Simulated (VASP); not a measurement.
**GW on GaAs**

Aim: the quasiparticle gap of GaAs, and what it costs to get it. The cell is of the zinc-blende type, one of the forms listed for this formula. The start is a cell from a database of measured crystal structures.

Method: PBE, spin-orbit coupling; plane waves and PAW (Ga_d_GW, As_GW), in the first sound run; inputs show where later runs differ, in VASP 6.6.1.

**What experiment says.**

“Evidence of valence band perturbations in GaAsN/GaAs(001): A combined variable-angle spectroscopic ellipsometry and modulated photoreflectance investigation” (2008, arxiv:0805.2212) reports for GaAs, zincblende, by variable-angle spectroscopic ellipsometry, parametric critical-point fit (semi-insulating GaAs(001) reference substrate with native oxide, 300 K): band gap (direct gap E0 at Gamma from ellipsometry) 1.412 ± 0.01 eV.

### Step 1. The structure

Symmetry: F-43m, No. 216, cubic system. Conventional cell: a = 5.654 Å, b = 5.654 Å, c = 5.654 Å, α = 90.00°, β = 90.00°, γ = 90.00°. Ga has 4 As at 2.45 Å nearest. As has 4 Ga at 2.45 Å nearest. Farther neighbours are not listed.

Structure file:

```xyz
2
Lattice="0.0000 2.8268 2.8268 2.8268 0.0000 2.8268 2.8268 2.8268 0.0000" Properties=species:S:1:pos:R:3 pbc="T T T"
Ga    0.0000    0.0000    0.0000
As    1.4134    1.4134    1.4134
```

### Step 2. Ground state

The orbitals come from a self-consistent PBE run. EDIFF is tight for accurate orbitals, and a narrow smearing avoids fractional occupations.

Input file INCAR:

```
SYSTEM = GaAs
PREC = Accurate
ENCUT = 430
EDIFF = 1E-08
NELM = 100
ISMEAR = 0
SIGMA = 0.01
LREAL = .FALSE.
ALGO = Normal
GGA = PE
LNONCOLLINEAR = .TRUE.
MAGMOM = 0 0 0 0 0 0
NBANDS = 30
GGA_COMPAT = .FALSE.
LASPH = .TRUE.
LSORBIT = .TRUE.
LORBIT = 11
LWAVE = .TRUE.
LCHARG = .FALSE.
KPAR = 8
```

Input file POSCAR:

```
GaAs
1.0
    0.0000000000      2.8268500000      2.8268500000
    2.8268500000      0.0000000000      2.8268500000
    2.8268500000      2.8268500000      0.0000000000
Ga As
1 1
Direct
    0.0000000000      0.0000000000      0.0000000000
    0.2500000000      0.2500000000      0.2500000000
```

Input file KPOINTS:

```
Automatic mesh
0
Gamma
4 4 4
0 0 0
```

Potentials, in the order of the species: Ga_d_GW and As_GW (PBE family, release 64).

Started as:

```bash
mpirun -np 8 vasp_ncl
```

The program printed:

```text
[banner, memory and clock lines left out]
running    8 mpi-ranks, on    1 nodes
 distrk:  each k-point on    1 cores,    8 groups
 distr:  one band on    1 cores,    1 groups

 POSCAR found type information on POSCAR GaAs
 POSCAR found :  2 types and       2 ions
|                                                                             |
|           W    W    AA    RRRRR   N    N  II  N    N   GGGG   !!!           |
|           W    W   A  A   R    R  NN   N  II  NN   N  G    G  !!!           |
|           W    W  A    A  R    R  N N  N  II  N N  N  G       !!!           |
|           W WW W  AAAAAA  RRRRR   N  N N  II  N  N N  G  GGG   !            |
|           WW  WW  A    A  R   R   N   NN  II  N   NN  G    G                |
|           W    W  A    A  R    R  N    N  II  N    N   GGGG   !!!           |
|                                                                             |
|     For optimal performance we recommend to set                             |
|       NCORE = 2 up to number-of-cores-per-socket                            |
|     NCORE specifies how many cores store one orbital (NPAR=cpu/NCORE).      |
|     This setting can greatly improve the performance of VASP for DFT.       |
|     The default, NCORE=1 might be grossly inefficient on modern             |
|     multi-core architectures or massively parallel machines. Do your        |
|     Unfortunately you need to use the default for GW and RPA                |
|     calculations (for HF NCORE is supported but not extensively tested      |
|     yet).                                                                   |
|                                                                             |

 LDA part: xc-table for (Slater+PW92), standard interpolation
 POSCAR, INCAR and KPOINTS ok, starting setup
 FFT: planning ... GRIDC
 FFT: planning ... GRID_SOFT
 FFT: planning ... GRID
 WAVECAR not read
 entering main loop
       N       E                     dE             d eps       ncg     rms          rms(c)
DAV:   1     0.160979809255E+03    0.16098E+03   -0.83340E+03   624   0.128E+03
DAV:   2     0.883790631935E+01   -0.15214E+03   -0.14548E+03   670   0.358E+02
DAV:   3    -0.744930752636E+01   -0.16287E+02   -0.16027E+02   742   0.137E+02
DAV:   4    -0.826203757464E+01   -0.81273E+00   -0.81144E+00   892   0.305E+01
DAV:   5    -0.827929876876E+01   -0.17261E-01   -0.17260E-01   806   0.401E+00    0.424E+00
DAV:   6    -0.810761469360E+01    0.17168E+00   -0.24702E-01   928   0.118E+01    0.242E+00
DAV:   7    -0.808457389762E+01    0.23041E-01   -0.11278E-01   830   0.266E+00    0.803E-01
DAV:   8    -0.808585987201E+01   -0.12860E-02   -0.79492E-03   858   0.893E-01    0.135E-01
DAV:   9    -0.808638481177E+01   -0.52494E-03   -0.10321E-03   774   0.426E-01    0.684E-02
DAV:  10    -0.808649965099E+01   -0.11484E-03   -0.80873E-05   846   0.721E-02    0.423E-02
DAV:  11    -0.808659314265E+01   -0.93492E-04   -0.85626E-05   692   0.516E-02    0.440E-03
DAV:  12    -0.808659782198E+01   -0.46793E-05   -0.57333E-06   776   0.163E-02    0.211E-03
DAV:  13    -0.808659800026E+01   -0.17829E-06   -0.75732E-07   770   0.691E-03    0.338E-04
DAV:  14    -0.808659801126E+01   -0.10999E-07   -0.41895E-08   748   0.168E-03    0.126E-04
DAV:  15    -0.808659801612E+01   -0.48640E-08   -0.38504E-09   530   0.571E-04
   1 F= -.80865980E+01 E0= -.80865980E+01  d E =-.805485E-75  mag=     0.0000    -0.0000     0.0000
 writing wavefunctions
```

It took 26 s on 8 MPI ranks of AMD EPYC 7R43, shared host; peak memory 1.7 GiB.

Lines that name or quote the potential files are left out of all logs, and their timing lines are given in words.

Parts of OUTCAR (step 2):

```text
ion  position               nearest neighbor table
   1  0.000  0.000  0.000-   2 2.45   2 2.45   2 2.45   2 2.45
   2  0.250  0.250  0.250-   1 2.45   1 2.45   1 2.45   1 2.45

  LATTYP: Found a face centered cubic cell.
 ALAT       =     5.6537000000

 Subroutine GETGRP returns: Found 24 space group operations
 (whereof 24 operations were pure point group operations)

The static configuration has the point symmetry T_d .

 Found     10 irreducible k-points:

   k-points           NKPTS =     10   k-points in BZ     NKDIM =     10   number of bands    NBANDS=     30

   dimension x,y,z NGX =    28 NGY =   28 NGZ =   28
   dimension x,y,z NGXF=    56 NGYF=   56 NGZF=   56

   ENCUT  =  430.0 eV  31.60 Ry    5.62 a.u.   6.76  6.76  6.76*2*pi/ulx,y,z

   NELECT =      18.0000    total number of electrons

 k-points in reciprocal lattice and weights: Automatic mesh
   0.00000000  0.00000000  0.00000000       0.016
   0.25000000  0.00000000  0.00000000       0.062
  -0.25000000  0.00000000  0.00000000       0.062
   0.50000000  0.00000000  0.00000000       0.062
   0.25000000  0.25000000  0.00000000       0.094
   0.50000000  0.25000000  0.00000000       0.188
   0.50000000 -0.25000000  0.00000000       0.188
  -0.25000000  0.25000000  0.00000000       0.188
   0.50000000  0.50000000  0.00000000       0.047
  -0.25000000  0.50000000  0.25000000       0.094

 average (electrostatic) potential at core
       1 -66.4735       2 -50.3034

 E-fermi :   4.1326

 k-point     1 :       0.0000    0.0000    0.0000
  band No.  band energies     occupation
    ...
     14       3.6755      1.00000
     15       4.0044      1.00000
     16       4.0044      1.00000
     17       4.0044      1.00000
     18       4.0044      1.00000
     19       4.3973      0.00000
     20       4.3973      0.00000
     21       7.4665      0.00000
     22       7.4665      0.00000
     23       7.6525      0.00000
    ...

 k-point     2 :       0.2500    0.0000    0.0000
  band No.  band energies     occupation
    ...
     14      -0.2584      1.00000
     15       3.1078      1.00000
     16       3.1078      1.00000
     17       3.3116      1.00000
     18       3.3149      1.00000
     19       5.3229      0.00000
     20       5.3229      0.00000
     21       8.3989      0.00000
     22       8.3989      0.00000
     23       8.5188      0.00000
    ...

 k-point     3 :      -0.2500    0.0000    0.0000
  band No.  band energies     occupation
    ...
     14      -0.2584      1.00000
     15       3.1078      1.00000
     16       3.1078      1.00000
     17       3.3116      1.00000
     18       3.3149      1.00000
     19       5.3229      0.00000
     20       5.3229      0.00000
     21       8.3989      0.00000
     22       8.3989      0.00000
     23       8.5188      0.00000
    ...

  Total        1.0178852      1.0178852      1.0178852      0.0000000      0.0000000      0.0000000
  in kB       36.0969976     36.0969976     36.0969976      0.0000000      0.0000000      0.0000000
  external PRESSURE =      36.0969976 kB  Pullay stress =       0.0000000 kB

  energy-cutoff  :      430.00
  volume of cell :       45.18
      direct lattice vectors                 reciprocal lattice vectors
     0.000000000  2.826850000  2.826850000    -0.176875321  0.176875321  0.176875321
     2.826850000  0.000000000  2.826850000     0.176875321 -0.176875321  0.176875321
     2.826850000  2.826850000  0.000000000     0.176875321  0.176875321 -0.176875321

 POSITION                                       TOTAL-FORCE (eV/Angst)
 -----------------------------------------------------------------------------------
      0.00000      0.00000      0.00000         0.000000      0.000000      0.000000
      1.41342      1.41342      1.41342        -0.000000     -0.000000     -0.000000
 -----------------------------------------------------------------------------------
    total drift:                               -0.000000     -0.000000     -0.000000

  FREE ENERGIE OF THE ION-ELECTRON SYSTEM (eV)
  ---------------------------------------------------
  free  energy   TOTEN  =        -8.0865980161 eV

  energy  without entropy=       -8.0865980161  energy(sigma->0) =       -8.08659802

 Spin-Orbit-Coupling matrix elements
 Ion:    1  E_soc:     -0.0163299
 Ion:    2  E_soc:     -0.0270799

 total charge
# of ion       s       p       d       tot
------------------------------------------
    1        0.857   0.813   9.949  11.620
    2        1.177   1.601   0.030   2.808
--------------------------------------------------
tot          2.034   2.414   9.979  14.428

 magnetization (x)
# of ion       s       p       d       tot
------------------------------------------
    1       -0.000  -0.000   0.000  -0.000
    2       -0.000   0.000   0.000  -0.000
--------------------------------------------------
tot         -0.000  -0.000   0.000  -0.000

 magnetization (y)
# of ion       s       p       d       tot
------------------------------------------
    1        0.000   0.000  -0.000   0.000
    2        0.000   0.000  -0.000   0.000
--------------------------------------------------
tot          0.000   0.000  -0.000   0.000

 magnetization (z)
# of ion       s       p       d       tot
------------------------------------------
    1        0.000  -0.000   0.000   0.000
    2       -0.000   0.000   0.000   0.000
--------------------------------------------------
tot          0.000   0.000   0.000   0.000

[... 3 further parts left out ...]
```

The gap is read on the k-mesh alone, so it is an upper bound where the band edges lie off the mesh. LASPH is switched on together with spin-orbit coupling, so the change from the scalar run holds both.

A gap read on the k-mesh alone can miss the band edges.

This step gave:

- free energy (TOTEN): -8.087 eV
- Fermi energy: 4.133 eV
- pressure: 3.610 GPa
- gap on the k-mesh: 0.3929 eV
- least direct gap on the k-mesh: 0.3929 eV

The spin moment in the PAW sphere vanishes on all atoms.

On-site spin-orbit energy by atom:

```
atom  on-site spin-orbit energy (eV)
 Ga1                         -0.0163
 As2                         -0.0271
```

The cell has a gap of 0.393 eV on this mesh and a pressure of +3.6 GPa, which holds the misfit of the given cell and coordinates with this functional, and any error of cutoff, mesh and data sets.

### Step 3. Empty bands, SOC yes, program vasp ncl

The next step needs empty bands that the ground-state run didn't converge, so the Hamiltonian is diagonalised exactly for NBANDS bands, in a single step. LOPTICS writes the k-derivatives of the orbitals (WAVEDER), which give the long-wavelength limit of the screening.

Input file INCAR:

```
SYSTEM = GaAs
PREC = Accurate
ENCUT = 430
ISMEAR = 0
SIGMA = 0.01
LREAL = .FALSE.
GGA = PE
LNONCOLLINEAR = .TRUE.
MAGMOM = 0 0 0 0 0 0
NBANDS = 272
GGA_COMPAT = .FALSE.
LASPH = .TRUE.
LSORBIT = .TRUE.
ALGO = Exact
NELM = 1
LWAVE = .TRUE.
LCHARG = .FALSE.
LOPTICS = .TRUE.
NEDOS = 1000
CSHIFT = 0.1
```

POSCAR is that of step 2.

KPOINTS is that of step 2.

Started as:

```bash
mpirun -np 8 vasp_ncl
```

The program printed:

```text
[banner, memory and clock lines left out]
running    8 mpi-ranks, on    1 nodes
 distrk:  each k-point on    8 cores,    1 groups
 distr:  one band on    1 cores,    8 groups

 POSCAR found type information on POSCAR GaAs
 POSCAR found :  2 types and       2 ions
 [... a notice as in an earlier step ...]

 LDA part: xc-table for (Slater+PW92), standard interpolation
 found WAVECAR, reading the header
  number of bands has changed, file:    30 present:   272
  trying to continue reading WAVECAR, but it might fail
 POSCAR, INCAR and KPOINTS ok, starting setup
 FFT: planning ... GRIDC
 FFT: planning ... GRID_SOFT
 FFT: planning ... GRID
 reading WAVECAR
 random initialization beyond band           30
 the WAVECAR file was read successfully
 initial charge from wavefunction
 entering main loop
       N       E                     dE             d eps       ncg     rms          rms(c)
DIA:   1    -0.808659801801E+01   -0.80866E+01    0.00000E+00     0   0.000E+00
   1 F= -.80865980E+01 E0= -.80865980E+01  d E =-.354142E-16  mag=    -0.0000    -0.0000    -0.0000
 writing wavefunctions
 optical routines
 imaginary and real dielectric function
 recalculating local potential from charge density
 direction            1
 direction            2
 direction            3
```

Wall time 39 s (8 MPI ranks); peak memory 1.9 GiB.

Parts of OUTCAR (step 3):

```text
The static configuration has the point symmetry T_d .

 Found     10 irreducible k-points:

   k-points           NKPTS =     10   k-points in BZ     NKDIM =     10   number of bands    NBANDS=    272

   NELECT =      18.0000    total number of electrons

 E-fermi :   4.0585

 k-point     2 :       0.2500    0.0000    0.0000
  band No.  band energies     occupation
    ...
     14      -0.2584      1.00000
     15       3.1078      1.00000
     16       3.1078      1.00000
     17       3.3115      1.00000
     18       3.3149      1.00000
     19       5.3229      0.00000
     20       5.3229      0.00000
     21       8.3989      0.00000
     22       8.3989      0.00000
     23       8.5188      0.00000
    ...

 k-point     3 :      -0.2500    0.0000    0.0000
  band No.  band energies     occupation
    ...
     14      -0.2584      1.00000
     15       3.1078      1.00000
     16       3.1078      1.00000
     17       3.3115      1.00000
     18       3.3149      1.00000
     19       5.3229      0.00000
     20       5.3229      0.00000
     21       8.3989      0.00000
     22       8.3989      0.00000
     23       8.5188      0.00000
    ...

  Total        1.0171111      1.0171111      1.0171111     -0.0000000     -0.0000000      0.0000000
  in kB       36.0695461     36.0695461     36.0695461     -0.0000000     -0.0000000      0.0000000
  external PRESSURE =      36.0695461 kB  Pullay stress =       0.0000000 kB

  FREE ENERGIE OF THE ION-ELECTRON SYSTEM (eV)
  ---------------------------------------------------
  free  energy   TOTEN  =        -8.0865980180 eV

  energy  without entropy=       -8.0865980180  energy(sigma->0) =       -8.08659802

 plasma frequency squared (from intraband transitions) (eV^2)
  --------------------------------------------------------------------------------------
       0.000       0.000      -0.000
       0.000       0.000       0.000
      -0.000       0.000       0.000

 Spin-Orbit-Coupling matrix elements
 Ion:    1  E_soc:     -0.0163299
 Ion:    2  E_soc:     -0.0270800

[... 10 parts as in an earlier step ...]

[... 3 further parts left out ...]
```

WAVECAR now holds 272 bands for 18 electrons. Its independent-particle dielectric tensor has xx, yy, zz = 190.0, 190.0, 190.0 on this mesh, which isn't tested for convergence in mesh or bands and lacks local fields. A value this large is set by the few k points at the smallest gap, and it enters the screening of any GW step.

(Continued in part 2 of 3.)

[Lines on the potential files, build, host, timing and source positions are cut from VASP's logs without a mark.]

[Logs are printed without paths, hosts, clocks, repeated set-up lines and the standing remarks that a program may print on its own settings, such as how far it seeks lower states.]

[Hosts, paths, dates, database ids (printed as entryN), source tags and the programs' standing remarks are cut or masked in the printed files.]

[Pressures printed for these runs are not shown converged in the cutoff: they can be off by several GPa and have the wrong sign.]

[In band tables of VASP the shares of atoms and orbitals are scaled to a sum of 1 inside the atoms' spheres.]
